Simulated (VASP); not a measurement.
# InP (Fm-3m) in VASP: single point with PBE

Aim: the single point of InP with PBE.

Everything below comes from runs of VASP 6.6.1. Logs are shortened: lines on timing, memory, paths and dates and some standing lists are left out, and cuts for length are marked.

## 1. The cell of the first run

It takes space group Fm-3m (No. 225, cubic). The conventional cell has a = 5.710 Å, b = 5.710 Å, c = 5.710 Å, α = 90.00°, β = 90.00°, γ = 90.00°. In (site symmetry m-3m) has 6 P at 2.86 Å within 3.8 Å. Within 3.8 Å of P (site symmetry m-3m) lie 6 In at 2.85 to 2.86 Å.

## 2. Single point, PBE

Contents of INCAR:

```
SYSTEM = InP
PREC = Accurate
ENCUT = 520
EDIFF = 1E-6
ISMEAR = 0
SIGMA = 0.05
LREAL = Auto
LASPH = .True.
NELM = 80
ALGO = Normal
ISIF = 2
LWAVE = .False.
LCHARG = .True.
GGA = PE
LELF = .True.
LVHAR = .True.
NBANDS = 276
```

Contents of KPOINTS:

```
regular mesh
0
Gamma
  1 1 1
  0 0 0
```

Contents of POSCAR:

```
InP
1.0
    0.0000000000      8.5650000000      8.5650000000
    8.5650000000      0.0000000000      8.5650000000
    8.5650000000      8.5650000000      0.0000000000
In P
27 27
Direct
    0.0000000000      0.0000000000      0.0000000000
    0.0000000000      0.0000000000      0.3333330000
    0.0000000000      0.0000000000      0.6666670000
    0.0000000000      0.3333330000      0.0000000000
    0.0000000000      0.3333330000      0.3333330000
    0.0000000000      0.3333330000      0.6666670000
    0.0000000000      0.6666670000      0.0000000000
    0.0000000000      0.6666670000      0.3333330000
    0.0000000000      0.6666670000      0.6666670000
    0.3333330000      0.0000000000      0.0000000000
    0.3333330000      0.0000000000      0.3333330000
    0.3333330000      0.0000000000      0.6666670000
    0.3333330000      0.3333330000      0.0000000000
    0.3333330000      0.3333330000      0.3333330000
    0.3333330000      0.3333330000      0.6666670000
    0.3333330000      0.6666670000      0.0000000000
    0.3333330000      0.6666670000      0.3333330000
    0.3333330000      0.6666670000      0.6666670000
    0.6666670000      0.0000000000      0.0000000000
    0.6666670000      0.0000000000      0.3333330000
    0.6666670000      0.0000000000      0.6666670000
    0.6666670000      0.3333330000      0.0000000000
    0.6666670000      0.3333330000      0.3333330000
    0.6666670000      0.3333330000      0.6666670000
    0.6666670000      0.6666670000      0.0000000000
    0.6666670000      0.6666670000      0.3333330000
    0.6666670000      0.6666670000      0.6666670000
    0.1666670000      0.1666670000      0.1666670000
    0.1666670000      0.1666670000      0.5000000000
    0.1666670000      0.1666670000      0.8333330000
    0.1666670000      0.5000000000      0.1666670000
    0.1666670000      0.5000000000      0.5000000000
    0.1666670000      0.5000000000      0.8333330000
    0.1666670000      0.8333330000      0.1666670000
    0.1666670000      0.8333330000      0.5000000000
    0.1666670000      0.8333330000      0.8333330000
    0.5000000000      0.1666670000      0.1666670000
    0.5000000000      0.1666670000      0.5000000000
    0.5000000000      0.1666670000      0.8333330000
    0.5000000000      0.5000000000      0.1666670000
    0.5000000000      0.5000000000      0.5000000000
    0.5000000000      0.5000000000      0.8333330000
    0.5000000000      0.8333330000      0.1666670000
    0.5000000000      0.8333330000      0.5000000000
    0.5000000000      0.8333330000      0.8333330000
    0.8333330000      0.1666670000      0.1666670000
    0.8333330000      0.1666670000      0.5000000000
    0.8333330000      0.1666670000      0.8333330000
    0.8333330000      0.5000000000      0.1666670000
    0.8333330000      0.5000000000      0.5000000000
    0.8333330000      0.5000000000      0.8333330000
    0.8333330000      0.8333330000      0.1666670000
    0.8333330000      0.8333330000      0.5000000000
    0.8333330000      0.8333330000      0.8333330000
```

Potentials or basis: VASP PAW PBE potentials, release 64 (In_d, P).

On the command line:

```bash
$ cat potpaw_PBE.64/In_d/POTCAR potpaw_PBE.64/P/POTCAR > POTCAR
$ mpirun -np 1 vasp_gam > vasp.out
```

OUTCAR:

```text
SYSTEM = InP
   PREC = Accurate
   ENCUT = 520
   EDIFF = 1E-6
   ISMEAR = 0
   LREAL = Auto
   LASPH = .True.
   NELM = 80
   ISIF = 2
   GGA = PE

 ion  position               nearest neighbor table
   1  0.000  0.000  0.000-  30 2.86  34 2.86  36 2.86  46 2.86  48 2.86  52 2.86
   2  0.000  0.000  0.333-  34 2.85  46 2.85  35 2.86  47 2.86  53 2.86  28 2.86
   3  0.000  0.000  0.667-  36 2.85  48 2.85  29 2.86  47 2.86  35 2.86  54 2.86
   4  0.000  0.333  0.000-  30 2.85  46 2.85  33 2.86  49 2.86  51 2.86  28 2.86
   5  0.000  0.333  0.333-  28 2.85  47 2.85  49 2.85  50 2.86  31 2.86  29 2.86
   6  0.000  0.333  0.667-  29 2.85  30 2.85  48 2.85  51 2.85  50 2.86  32 2.86
[... 46 lines left out ...]
  53  0.833  0.833  0.500-  27 2.85  20 2.85   8 2.85   2 2.86  21 2.86   9 2.86
  54  0.833  0.833  0.833-  25 2.85  21 2.85   9 2.85  19 2.86   7 2.86   3 2.86

  LATTYP: Found a face centered cubic cell.
 ALAT       =    17.1300000000

  Lattice vectors:

 A1 = (   0.0000000000,   8.5650000000,   8.5650000000)
 A2 = (   8.5650000000,   0.0000000000,   8.5650000000)
 A3 = (   8.5650000000,   8.5650000000,   0.0000000000)

Analysis of symmetry for initial positions (statically):
=====================================================================
 Subroutine PRICEL returns following result:

  LATTYP: Found a face centered cubic cell.
 ALAT       =     5.7099942900

  Lattice vectors:

 A1 = (   0.0000000000,   2.8549971450,   2.8549971450)
 A2 = (   2.8549971450,   0.0000000000,   2.8549971450)
 A3 = (   2.8549971450,   2.8549971450,   0.0000000000)

  27 primitive cells build up your supercell.

 Routine SETGRP: Setting up the symmetry group for a
 face centered cubic supercell.

 Subroutine GETGRP returns: Found 48 space group operations
 (whereof 48 operations were pure point group operations)
 out of a pool of 48 trial point group operations.

The static configuration has the point symmetry O_h .

Analysis of symmetry for dynamics (positions and initial velocities):
=====================================================================
 Subroutine PRICEL returns following result:

  LATTYP: Found a face centered cubic cell.
 ALAT       =     5.7099942900

  Lattice vectors:

 A1 = (   0.0000000000,   2.8549971450,   2.8549971450)
 A2 = (   2.8549971450,   0.0000000000,   2.8549971450)
 A3 = (   2.8549971450,   2.8549971450,   0.0000000000)

  27 primitive cells build up your supercell.

 Routine SETGRP: Setting up the symmetry group for a
 face centered cubic supercell.

 Subroutine GETGRP returns: Found 48 space group operations
 (whereof 48 operations were pure point group operations)
 out of a pool of 48 trial point group operations.

The dynamic configuration has the point symmetry O_h .

 Subroutine INISYM returns: Found 48 space group operations
 (whereof 48 operations are pure point group operations),
 and found    27 'primitive' translations

----------------------------------------------------------------------------------------

                                     Primitive cell

  volume of cell :      46.5422

  direct lattice vectors                    reciprocal lattice vectors
     0.000000000  2.854997145  2.854997145    -0.175131524  0.175131524  0.175131524
     2.854997145  0.000000000  2.854997145     0.175131524 -0.175131524  0.175131524
     2.854997145  2.854997145  0.000000000     0.175131524  0.175131524 -0.175131524

  length of vectors
     4.037575683  4.037575683  4.037575683     0.303336697  0.303336697  0.303336697

  position of ions in fractional coordinates (direct lattice)
     0.000000000  0.000000000  0.000000000
     0.500001500  0.500001500  0.500001500

  ion indices of the primitive-cell ions
   primitive index   ion index
                 1           1
                 2          28

----------------------------------------------------------------------------------------

 KPOINTS: regular mesh

Automatic generation of k-mesh.
 Grid dimensions read from file:
 generate k-points for:    1    1    1

 Generating k-lattice:

  Cartesian coordinates                     Fractional coordinates (reciprocal lattice)
    -0.058377116  0.058377116  0.058377116     1.000000000  0.000000000  0.000000000
     0.058377116 -0.058377116  0.058377116     0.000000000  1.000000000  0.000000000
     0.058377116  0.058377116 -0.058377116     0.000000000  0.000000000  1.000000000

  Length of vectors
     0.101112131  0.101112131  0.101112131

  Shift w.r.t. Gamma in fractional coordinates (k-lattice)
     0.000000000  0.000000000  0.000000000

 Subroutine IBZKPT returns following result:
 ===========================================

 Found      1 irreducible k-points:

 Following reciprocal coordinates:
            Coordinates               Weight
  0.000000  0.000000  0.000000      1.000000
   k-points           NKPTS =      1   k-points in BZ     NKDIM =      1   number of bands    NBANDS=    276
   number of dos      NEDOS =    301   number of ions     NIONS =     54
   total plane-waves  NPLWV = 729000
   dimension x,y,z NGX =    90 NGY =   90 NGZ =   90
   dimension x,y,z NGXF=   180 NGYF=  180 NGZF=  180
   ions per type =              27  27
   NGX,Y,Z   is equivalent  to a cutoff of  12.35, 12.35, 12.35 a.u.
   NGXF,Y,Z  is equivalent  to a cutoff of  24.70, 24.70, 24.70 a.u.
 SYSTEM =  InP
   PREC   = accura    normal or accurate (medium, high low for compatibility)
   ISTART =      0    job   : 0-new  1-cont  2-samecut
   ICHARG =      2    charge: 1-file 2-atom 10-const
   ISPIN  =      1    spin polarized calculation?
   LNONCOLLINEAR =      F non collinear calculations
   LSORBIT =      F    spin-orbit coupling
   LASPH  =      T    aspherical Exc in radial PAW
   ENCUT  =  520.0 eV  38.22 Ry    6.18 a.u.  22.52 22.52 22.52*2*pi/ulx,y,z
   NELM   =     80;   NELMIN=  2; NELMDL= -5     # of ELM steps
   EDIFF  = 0.1E-05   stopping-criterion for ELM
   LREAL  =      T    real-space projection
   EDIFFG = 0.1E-04   stopping-criterion for IOM
   NSW    =      0    number of steps for IOM
   IBRION =     -1    ionic relax: 0-MD 1-quasi-New 2-CG
   NFREE  =      0    steps in history (QN), initial steepest desc. (CG)
   ISIF   =      2    stress and relaxation
   ISYM   =      2    0-nonsym 1-usesym 2-fastsym
   POTIM  = 0.5000    time-step for ionic-motion
   TEBEG  =    0.0;   TEEND  =   0.0 temperature during run
   PSTRESS=    0.0 pullay stress
   NELECT =     486.0000    total number of electrons
   NUPDOWN=      -1.0000    fix difference up-down
   EMIN   =  10.00;   EMAX   =-10.00  energy-range for DOS
   EFERMI =   0.00;   METHOD = LEGACY
   ISMEAR =     0;   SIGMA  =   0.05  broadening in eV -4-tet -1-fermi 0-gaus
   EFERMI_NEDOS =   21; number of points for ismear=-14 and -15
   IALGO  =     38    algorithm
   IMIX   =      4    mixing-type and parameters
     AMIX     =   0.40;   BMIX     =  1.00
     AMIX_MAG =   1.60;   BMIX_MAG =  1.00
  volume/ion in A,a.u.               =      23.27       157.04
  Fermi-wavevector in a.u.,A,eV,Ry     =   1.192750  2.253971 19.356375  1.422653
  Thomas-Fermi vector in A             =   2.328781
   LORBIT       =      0    0 simple, 1 ext, 2 COOP (PROOUT), +10 PAW based schemes
   GGA     = PE    functional components
   LHFCALC =     F    Hartree Fock is set to
   AEXX    =    0.0000 exact exchange contribution
   IVDW    =     0    specifies the selected vdW correction
   LEPSILON=     F    determine dielectric tensor
   LRPA    =     F    only Hartree local field effects (RPA)
 non-spin polarized calculation
 Gauss-broadening in eV      SIGMA  =   0.05
  energy-cutoff  :      520.00
  volume of cell :     1256.64
 maximum number of plane-waves:     16912
 NGX is ok and might be reduce to    90
   NGX = 45   NGY = 45   NGZ = 45

 number of electron     485.9999800 magnetization

 Free energy of the ion-electron system (eV)
  ---------------------------------------------------
  ext. energy  EPLUGINS =         0.00000000
  ---------------------------------------------------
  free energy    TOTEN  =      -197.12111381 eV

  energy without entropy =     -196.67531017  energy(sigma->0) =     -196.89821199

 E-fermi :   5.9936     XC(G=0):  -9.9428

 val. band max:        5.9881160041   @ k =   0.0000   0.0000   0.0000
 cond. band min:       6.7525384855   @ k =   0.0000   0.0000   0.0000
 fundamental gap:      0.7644224815
 Fermi energy:         5.9936373684

 k-point     1 :       0.0000    0.0000    0.0000
  band No.  band energies     occupation
      1      -8.2207      2.00000
      2      -8.2207      2.00000
      3      -8.2207      2.00000
      4      -8.2207      2.00000
      5      -8.2207      2.00000
      6      -8.2207      2.00000
[... 247 lines left out ...]
    254       6.7526      0.00000
    255       6.7526      0.00000
 [bands above 255 left out]

------------------------ aborting loop because EDIFF is reached ----------------------------------------

  FORCE on cell =-STRESS in cart. coord.  units (eV):
  Direction    XX          YY          ZZ          XY          YZ          ZX
  --------------------------------------------------------------------------------------
  -------------------------------------------------------------------------------------
  Total      -17.1261211    -17.1261211    -17.1261211     -0.0000000      0.0000000     -0.0000000
  in kB      -21.8352162    -21.8352162    -21.8352162     -0.0000000      0.0000000     -0.0000000
  external PRESSURE =     -21.8352162 kB  Pullay stress =       0.0000000 kB

 VOLUME and BASIS-vectors are now :
 -----------------------------------------------------------------------------
  energy-cutoff  :      520.00
  volume of cell :     1256.64
      direct lattice vectors                 reciprocal lattice vectors
     0.000000000  8.565000000  8.565000000    -0.058377116  0.058377116  0.058377116
     8.565000000  0.000000000  8.565000000     0.058377116 -0.058377116  0.058377116
     8.565000000  8.565000000  0.000000000     0.058377116  0.058377116 -0.058377116

 POSITION                                       TOTAL-FORCE (eV/Angst)
 -----------------------------------------------------------------------------------
      0.00000      0.00000      0.00000         0.000000      0.000000     -0.000000
      2.85500      2.85500      0.00000        -0.000000      0.000000     -0.000000
      5.71000      5.71000      0.00000         0.000000     -0.000000     -0.000000
      2.85500      0.00000      2.85500        -0.000000     -0.000000      0.000000
      5.70999      2.85500      2.85500         0.000000     -0.000000     -0.000000
      8.56500      5.71000      2.85500        -0.000000     -0.000000      0.000000
[... 46 lines left out ...]
     11.42000     11.42000     14.27499         0.000000      0.000000      0.000000
     14.27499     14.27499     14.27499         0.000000     -0.000000      0.000000
 -----------------------------------------------------------------------------------
    total drift:                                0.000000      0.000000      0.000000

  FREE ENERGIE OF THE ION-ELECTRON SYSTEM (eV)
  ---------------------------------------------------
  free  energy   TOTEN  =      -197.1211138102 eV

  energy  without entropy=     -196.6753101739  energy(sigma->0) =     -196.89821199
```

It took 15 min on 1 thread of Intel Xeon Platinum 8259CL at 2.50GHz (Skylake/Cascade Lake), shared host; peak memory 1.3 GiB.

What came out:

| Quantity | Value |
| --- | --- |
| Free energy | -197.1211 eV |
| Pressure | -2.2 GPa |
| Band gap on the k mesh | zero (filled and empty bands touch) |

Caveat: the k points lie up to 0.64 Å⁻¹ apart; semilocal functionals underestimate gaps, so a narrow gap can read as zero; spin-orbit coupling is left out, which moves the levels of the heavy elements.
